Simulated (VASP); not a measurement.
# Sc6HF17 (a cell with a defect) in VASP: electric field gradients with PBE

Aim: the electric field gradients of Sc6HF17 (a cell with a defect) with PBE.

Everything below comes from runs of VASP 6.6.1. Logs are shortened: lines on timing, memory, paths and dates and some standing lists are left out, and cuts for length are marked.

## 1. The crystal as given

The cell holds a defect, 24 atoms: a = 7.816 Å, b = 7.816 Å, c = 8.023 Å, α = 90.00°, β = 90.00°, γ = 120.00°.

## 2. Electric field gradients, PBE

Contents of INCAR:

```
SYSTEM = Sc6HF17
PREC     = Accurate       ! precision mode
ENCUT    = 520            ! plane-wave cutoff, eV
EDIFF    = 1E-8           ! SCF threshold, eV
ISMEAR   = -1             ! smearing method
SIGMA    = 0.01           ! smearing width, eV
LREAL    = Auto         
LASPH    = .TRUE.         ! aspherical terms in the spheres
NELM     = 100            ! most SCF steps
ALGO     = Fast           ! electronic algorithm
ISIF     = 2              ! what is computed and relaxed
LWAVE    = .FALSE.        ! write WAVECAR
LCHARG   = .FALSE.        ! write CHGCAR
GGA      = PE             ! functional
LEFG     = .TRUE.       
NBANDS   = 111            ! bands
```

Contents of KPOINTS:

```
regular mesh
0
G
  3 3 3
  0 0 0
```

Contents of POSCAR:

```
Sc6HF17
1.0
    7.8163000000      0.0000000000      0.0000000000
   -3.9081500000      6.7691143636      0.0000000000
    0.0000000000      0.0000000000      8.0229400000
Sc H F
6 1 17
Direct
    0.5000000000      0.0000000000      0.0000000000
    0.5000000000      0.5000000000      0.5000000000
    0.0000000000      0.5000000000      0.0000000000
    0.5000000000      0.0000000000      0.5000000000
    0.5000000000      0.5000000000      0.0000000000
    0.0000000000      0.5000000000      0.5000000000
    0.5012000000      0.4988000000      0.2500000000
    0.0024000000      0.5012000000      0.7500000000
    0.5012000000      0.0024000000      0.2500000000
    0.4988000000      0.5012000000      0.7500000000
    0.9976000000      0.4988000000      0.2500000000
    0.4988000000      0.9976000000      0.7500000000
    0.4259000000      0.2129500000      0.9988000000
    0.2129500000      0.4259000000      0.4988000000
    0.7870500000      0.2129500000      0.9988000000
    0.5741000000      0.7870500000      0.4988000000
    0.7870500000      0.5741000000      0.9988000000
    0.2129500000      0.7870500000      0.4988000000
    0.7870500000      0.5741000000      0.5012000000
    0.5741000000      0.7870500000      0.0012000000
    0.7870500000      0.2129500000      0.5012000000
    0.2129500000      0.4259000000      0.0012000000
    0.4259000000      0.2129500000      0.5012000000
    0.2129500000      0.7870500000      0.0012000000
```

Potentials or basis: VASP PAW PBE potentials, release 64 (Sc_sv, H, F).

On the command line:

```console
cat potpaw_PBE.64/Sc_sv/POTCAR potpaw_PBE.64/H/POTCAR potpaw_PBE.64/F/POTCAR > POTCAR
mpirun -np 1 vasp_std > vasp.out
```

OUTCAR:

```text
SYSTEM = Sc6HF17
   PREC = Accurate
   ENCUT = 520
   EDIFF = 1E-8
   ISMEAR = -1
   LREAL = Auto
   LASPH = .TRUE.
   NELM = 100
   ISIF = 2
   GGA = PE

 ion  position               nearest neighbor table
   1  0.500  0.000  0.000-   9 2.01  12 2.01  13 2.02  20 2.02  15 2.02  24 2.02
   2  0.500  0.500  0.500-   7 2.01  10 2.01  16 2.02  23 2.02  19 2.02  14 2.02
   3  0.000  0.500  0.000-   8 2.01  11 2.01  15 2.02  24 2.02  22 2.02  17 2.02
   4  0.500  0.000  0.500-   9 2.01  12 2.01  16 2.02  23 2.02  21 2.02  18 2.02
   5  0.500  0.500  0.000-   7 2.01  10 2.01  13 2.02  20 2.02  17 2.02  22 2.02
   6  0.000  0.500  0.500-   8 2.01  11 2.01  18 2.02  21 2.02  19 2.02  14 2.02
   7  0.501  0.499  0.250-   2 2.01   5 2.01
   8  0.002  0.501  0.750-   3 2.01   6 2.01
   9  0.501  0.002  0.250-   1 2.01   4 2.01
  10  0.499  0.501  0.750-   2 2.01   5 2.01
  11  0.998  0.499  0.250-   3 2.01   6 2.01
  12  0.499  0.998  0.750-   1 2.01   4 2.01
[... 10 lines left out ...]
  23  0.426  0.213  0.501-   2 2.02   4 2.02
  24  0.213  0.787  0.001-   3 2.02   1 2.02

  LATTYP: Found a hexagonal cell.
 ALAT       =     7.8163000000
 C/A-ratio  =     1.0264370610

  Lattice vectors:

 A1 = (   7.8163000000,   0.0000000000,   0.0000000000)
 A2 = (  -3.9081500000,   6.7691143636,   0.0000000000)
 A3 = (   0.0000000000,   0.0000000000,   8.0229400000)

Analysis of symmetry for initial positions (statically):
=====================================================================
 Subroutine PRICEL returns:
 Original cell was already a primitive cell.

 Routine SETGRP: Setting up the symmetry group for a
 hexagonal supercell.

 Subroutine GETGRP returns: Found  4 space group operations
 (whereof  2 operations were pure point group operations)
 out of a pool of 24 trial point group operations.

The static configuration has the point symmetry C_1h.
 The point group associated with its full space group is C_2v.

Analysis of symmetry for dynamics (positions and initial velocities):
=====================================================================
 Subroutine PRICEL returns:
 Original cell was already a primitive cell.

 Routine SETGRP: Setting up the symmetry group for a
 hexagonal supercell.

 Subroutine GETGRP returns: Found  4 space group operations
 (whereof  2 operations were pure point group operations)
 out of a pool of 24 trial point group operations.

The dynamic configuration has the point symmetry C_1h.
 The point group associated with its full space group is C_2v.

 Subroutine INISYM returns: Found  4 space group operations
 (whereof  2 operations are pure point group operations),
 and found     1 'primitive' translations

----------------------------------------------------------------------------------------

                                     Primitive cell

  volume of cell :     424.4892

  direct lattice vectors                    reciprocal lattice vectors
     7.816300000  0.000000000  0.000000000     0.127937771  0.073864907  0.000000000
    -3.908150000  6.769114364  0.000000000     0.000000000  0.147729813  0.000000000
     0.000000000  0.000000000  8.022940000     0.000000000  0.000000000  0.124642587

  length of vectors
     7.816300000  7.816300000  8.022940000     0.147729813  0.147729813  0.124642587

  position of ions in fractional coordinates (direct lattice)
     0.500000000  0.000000000  0.000000000
     0.500000000  0.500000000  0.500000000
     0.000000000  0.500000000  0.000000000
     0.500000000  0.000000000  0.500000000
     0.500000000  0.500000000  0.000000000
     0.000000000  0.500000000  0.500000000
[... 16 lines left out ...]
     0.425900000  0.212950000  0.501200000
     0.212950000  0.787050000  0.001200000

[... 83 lines left out ...]
   EDIFFG = 0.1E-06   stopping-criterion for IOM
   NSW    =      0    number of steps for IOM
   IBRION =     -1    ionic relax: 0-MD 1-quasi-New 2-CG
   NFREE  =      0    steps in history (QN), initial steepest desc. (CG)
   ISIF   =      2    stress and relaxation
   ISYM   =      2    0-nonsym 1-usesym 2-fastsym
   POTIM  = 0.5000    time-step for ionic-motion
   TEBEG  =    0.0;   TEEND  =   0.0 temperature during run
   PSTRESS=    0.0 pullay stress
   NELECT =     186.0000    total number of electrons
   NUPDOWN=      -1.0000    fix difference up-down
   EMIN   =  10.00;   EMAX   =-10.00  energy-range for DOS
   EFERMI =   0.00;   METHOD = LEGACY
   ISMEAR =    -1;   SIGMA  =   0.01  broadening in eV -4-tet -1-fermi 0-gaus
   EFERMI_NEDOS =   21; number of points for ismear=-14 and -15
   IALGO  =     68    algorithm
   IMIX   =      4    mixing-type and parameters
     AMIX     =   0.40;   BMIX     =  1.00
     AMIX_MAG =   1.60;   BMIX_MAG =  1.00
  volume/ion in A,a.u.               =      17.69       119.36
  Fermi-wavevector in a.u.,A,eV,Ry     =   1.243436  2.349754 21.036434  1.546134
  Thomas-Fermi vector in A             =   2.377747
   LORBIT       =      0    0 simple, 1 ext, 2 COOP (PROOUT), +10 PAW based schemes
   GGA     = PE    functional components
   LHFCALC =     F    Hartree Fock is set to
   AEXX    =    0.0000 exact exchange contribution
   IVDW    =     0    specifies the selected vdW correction
   LEPSILON=     F    determine dielectric tensor
   LRPA    =     F    only Hartree local field effects (RPA)
 non-spin polarized calculation
 RMM-DIIS sequential band-by-band and
  energy-cutoff  :      520.00
  volume of cell :      424.49
 maximum number of plane-waves:     11460
 NGX is ok and might be reduce to    60
   NGX = 29   NGY = 29   NGZ = 29

 number of electron     185.9999977 magnetization

 Free energy of the ion-electron system (eV)
  ---------------------------------------------------
  ext. energy  EPLUGINS =         0.00000000
  ---------------------------------------------------
  free energy    TOTEN  =      -161.41753090 eV

  energy without entropy =     -161.41753090  energy(sigma->0) =     -161.41753090

 E-fermi :  -1.7417     XC(G=0):  -7.6183

 val. band max:       -2.0404099683   @ k =   0.0000   0.0000   0.3333
 cond. band min:       2.1311429217   @ k =   0.0000   0.0000   0.0000
 fundamental gap:      4.1715528901
 Fermi energy:        -1.7417023126

 k-point     1 :       0.0000    0.0000    0.0000
  band No.  band energies     occupation
      1     -50.1763      2.00000
      2     -50.1715      2.00000
      3     -50.1704      2.00000
      4     -50.1657      2.00000
      5     -50.1127      2.00000
      6     -50.1094      2.00000
[... 853 lines left out ...]
    104       3.0015      0.00000
    105       3.0264      0.00000
 [bands above 105 left out]

------------------------ aborting loop because EDIFF is reached ----------------------------------------

  FORCE on cell =-STRESS in cart. coord.  units (eV):
  Direction    XX          YY          ZZ          XY          YZ          ZX
  --------------------------------------------------------------------------------------
  -------------------------------------------------------------------------------------
  Total        6.7854702      6.7003004      7.4106781     -0.0737592      0.0000000      0.0000000
  in kB       25.6108453     25.2893835     27.9706085     -0.2783941      0.0000000      0.0000000
  external PRESSURE =      26.2902791 kB  Pullay stress =       0.0000000 kB

 VOLUME and BASIS-vectors are now :
 -----------------------------------------------------------------------------
  energy-cutoff  :      520.00
  volume of cell :      424.49
      direct lattice vectors                 reciprocal lattice vectors
     7.816300000  0.000000000  0.000000000     0.127937771  0.073864907  0.000000000
    -3.908150000  6.769114364  0.000000000     0.000000000  0.147729813  0.000000000
     0.000000000  0.000000000  8.022940000     0.000000000  0.000000000  0.124642587

 POSITION                                       TOTAL-FORCE (eV/Angst)
 -----------------------------------------------------------------------------------
      3.90815      0.00000      0.00000         0.000685     -0.000601      0.033325
      1.95408      3.38456      4.01147         0.001717     -0.000991     -0.544989
     -1.95408      3.38456      0.00000         0.000863     -0.000292      0.033325
      3.90815      0.00000      4.01147         0.000685     -0.000601     -0.033325
      1.95408      3.38456      0.00000         0.001717     -0.000991      0.544989
     -1.95408      3.38456      4.01147         0.000863     -0.000292     -0.033325
[... 16 lines left out ...]
      2.49672      1.44148      4.02110        -0.102158      0.042004     -0.043263
     -1.41143      5.32763      0.00963        -0.071533      0.041300      0.000790
 -----------------------------------------------------------------------------------
    total drift:                               -0.003810      0.002200     -0.000000

  FREE ENERGIE OF THE ION-ELECTRON SYSTEM (eV)
  ---------------------------------------------------
  free  energy   TOTEN  =      -161.4175309008 eV

  energy  without entropy=     -161.4175309008  energy(sigma->0) =     -161.41753090

 Electric field gradients (V/A^2)
---------------------------------------------------------------------
 ion       V_xx      V_yy      V_zz      V_xy      V_xz      V_yz
---------------------------------------------------------------------
   1       6.670    -3.356    -3.314    -0.141    -0.001    -0.219
   2      -8.749    -3.634    12.383     4.429     0.004    -0.002
   3      -0.727     4.041    -3.314    -4.412     0.190     0.110
   4       6.670    -3.356    -3.314    -0.141     0.001     0.219
   5      -8.749    -3.634    12.383     4.429    -0.004     0.002
   6      -0.727     4.041    -3.314    -4.412    -0.190    -0.110
[... 16 lines left out ...]
  23      -5.510    32.773   -27.262   -33.189     0.334    -1.514
  24      -3.917    34.418   -30.501    33.199    -0.092     0.053
---------------------------------------------------------------------

 Electric field gradients after diagonalization (V/A^2)
 (convention: |V_zz| > |V_xx| > |V_yy|)
----------------------------------------------------------------------
 ion       V_xx      V_yy      V_zz     asymmetry (V_yy - V_xx)/ V_zz
----------------------------------------------------------------------
   1      -3.556    -3.115     6.672       0.066
   2     -11.306    -1.077    12.383       0.826
   3      -3.556    -3.115     6.672       0.066
   4      -3.556    -3.115     6.672       0.066
   5     -11.306    -1.077    12.383       0.826
   6      -3.556    -3.115     6.672       0.066
[... 16 lines left out ...]
  23     -27.371   -24.600    51.972       0.053
  24     -30.502   -23.083    53.586       0.138
----------------------------------------------------------------------

           NMR quadrupolar parameters

 Cq : quadrupolar parameter    Cq=e*Q*V_zz/h
 eta: asymmetry parameters     (V_yy - V_xx)/ V_zz
 Q  : nuclear electric quadrupole moment in mb (millibarn)
----------------------------------------------------------------------
 ion       Cq(MHz)       eta       Q (mb)
----------------------------------------------------------------------
   1       0.016       0.066       1.000
   2       0.030       0.826       1.000
   3       0.016       0.066       1.000
   4       0.016       0.066       1.000
   5       0.030       0.826       1.000
   6       0.016       0.066       1.000
[... 16 lines left out ...]
  23       0.126       0.053       1.000
  24       0.130       0.138       1.000
----------------------------------------------------------------------
```

Run time: 5.8 min. Hardware: 1 thread of Intel Xeon 6975P-C (Granite Rapids), shared host; peak memory 0.62 GiB.

Results:

```yaml
Free_energy: -161.4175 eV
Pressure: 2.6 GPa
Largest_force: 0.545 eV/Å
Band_gap_on_the_k_mesh: 4.17 eV, indirect (least direct gap 4.24 eV)
```

Forces in eV/Å, atoms in the order of the input:
```
Sc   0.001 -0.001  0.033
Sc   0.002 -0.001 -0.545
Sc   0.001  0.000  0.033
Sc   0.001 -0.001 -0.033
Sc   0.002 -0.001  0.545
Sc   0.001  0.000 -0.033
H   -0.005  0.003  0.000
F    0.003  0.002  0.000
F    0.000  0.003  0.000
F   -0.004  0.002  0.000
F   -0.003 -0.002  0.000
F    0.000 -0.004  0.000
F   -0.102  0.042  0.043
F    0.087 -0.068 -0.054
F    0.072 -0.041 -0.012
F    0.103 -0.041 -0.054
F   -0.087  0.067  0.043
F   -0.072  0.041 -0.001
F   -0.087  0.067 -0.043
F    0.103 -0.041  0.054
F    0.072 -0.041  0.012
F    0.087 -0.068  0.054
F   -0.102  0.042 -0.043
F   -0.072  0.041  0.001
```

Levels at points of the mesh, in eV from the valence-band top:
```csv
k point,band 89,band 90,band 91,band 92,band 93,band 94,band 95,band 96,band 97,band 98
"(0.00, 0.00, 0.00)",-2.64,-2.29,-2.27,-2.15,-0.24,4.17,4.24,4.26,4.54,4.56
```

Electric field gradients, principal values (V/Å²):
| atom | Vxx | Vyy | Vzz |
| --- | --- | --- | --- |
| 1 Sc | -3.115 | -3.556 | 6.672 |
| 2 Sc | -1.077 | -11.306 | 12.383 |
| 3 Sc | -3.115 | -3.556 | 6.672 |
| 4 Sc | -3.115 | -3.556 | 6.672 |
| 5 Sc | -1.077 | -11.306 | 12.383 |
| 6 Sc | -3.115 | -3.556 | 6.672 |
| 7 H | -4.315 | -4.400 | 8.714 |
| 8 F | -27.185 | -29.826 | 57.012 |
| 9 F | -27.537 | -29.907 | 57.444 |
| 10 F | -27.911 | -30.543 | 58.454 |
| 11 F | -27.537 | -29.907 | 57.444 |
| 12 F | -27.185 | -29.826 | 57.012 |
| 13 F | -24.600 | -27.371 | 51.972 |
| 14 F | -24.630 | -27.397 | 52.027 |
| 15 F | -23.082 | -30.501 | 53.584 |
| 16 F | -24.630 | -27.397 | 52.027 |
| 17 F | -24.600 | -27.371 | 51.972 |
| 18 F | -23.083 | -30.502 | 53.586 |
| 19 F | -24.600 | -27.371 | 51.972 |
| 20 F | -24.630 | -27.397 | 52.027 |
| 21 F | -23.082 | -30.501 | 53.584 |
| 22 F | -24.630 | -27.397 | 52.027 |
| 23 F | -24.600 | -27.371 | 51.972 |
| 24 F | -23.083 | -30.502 | 53.586 |

Expect the measured gap to be larger: semilocal functionals such as PBE lack the derivative discontinuity.
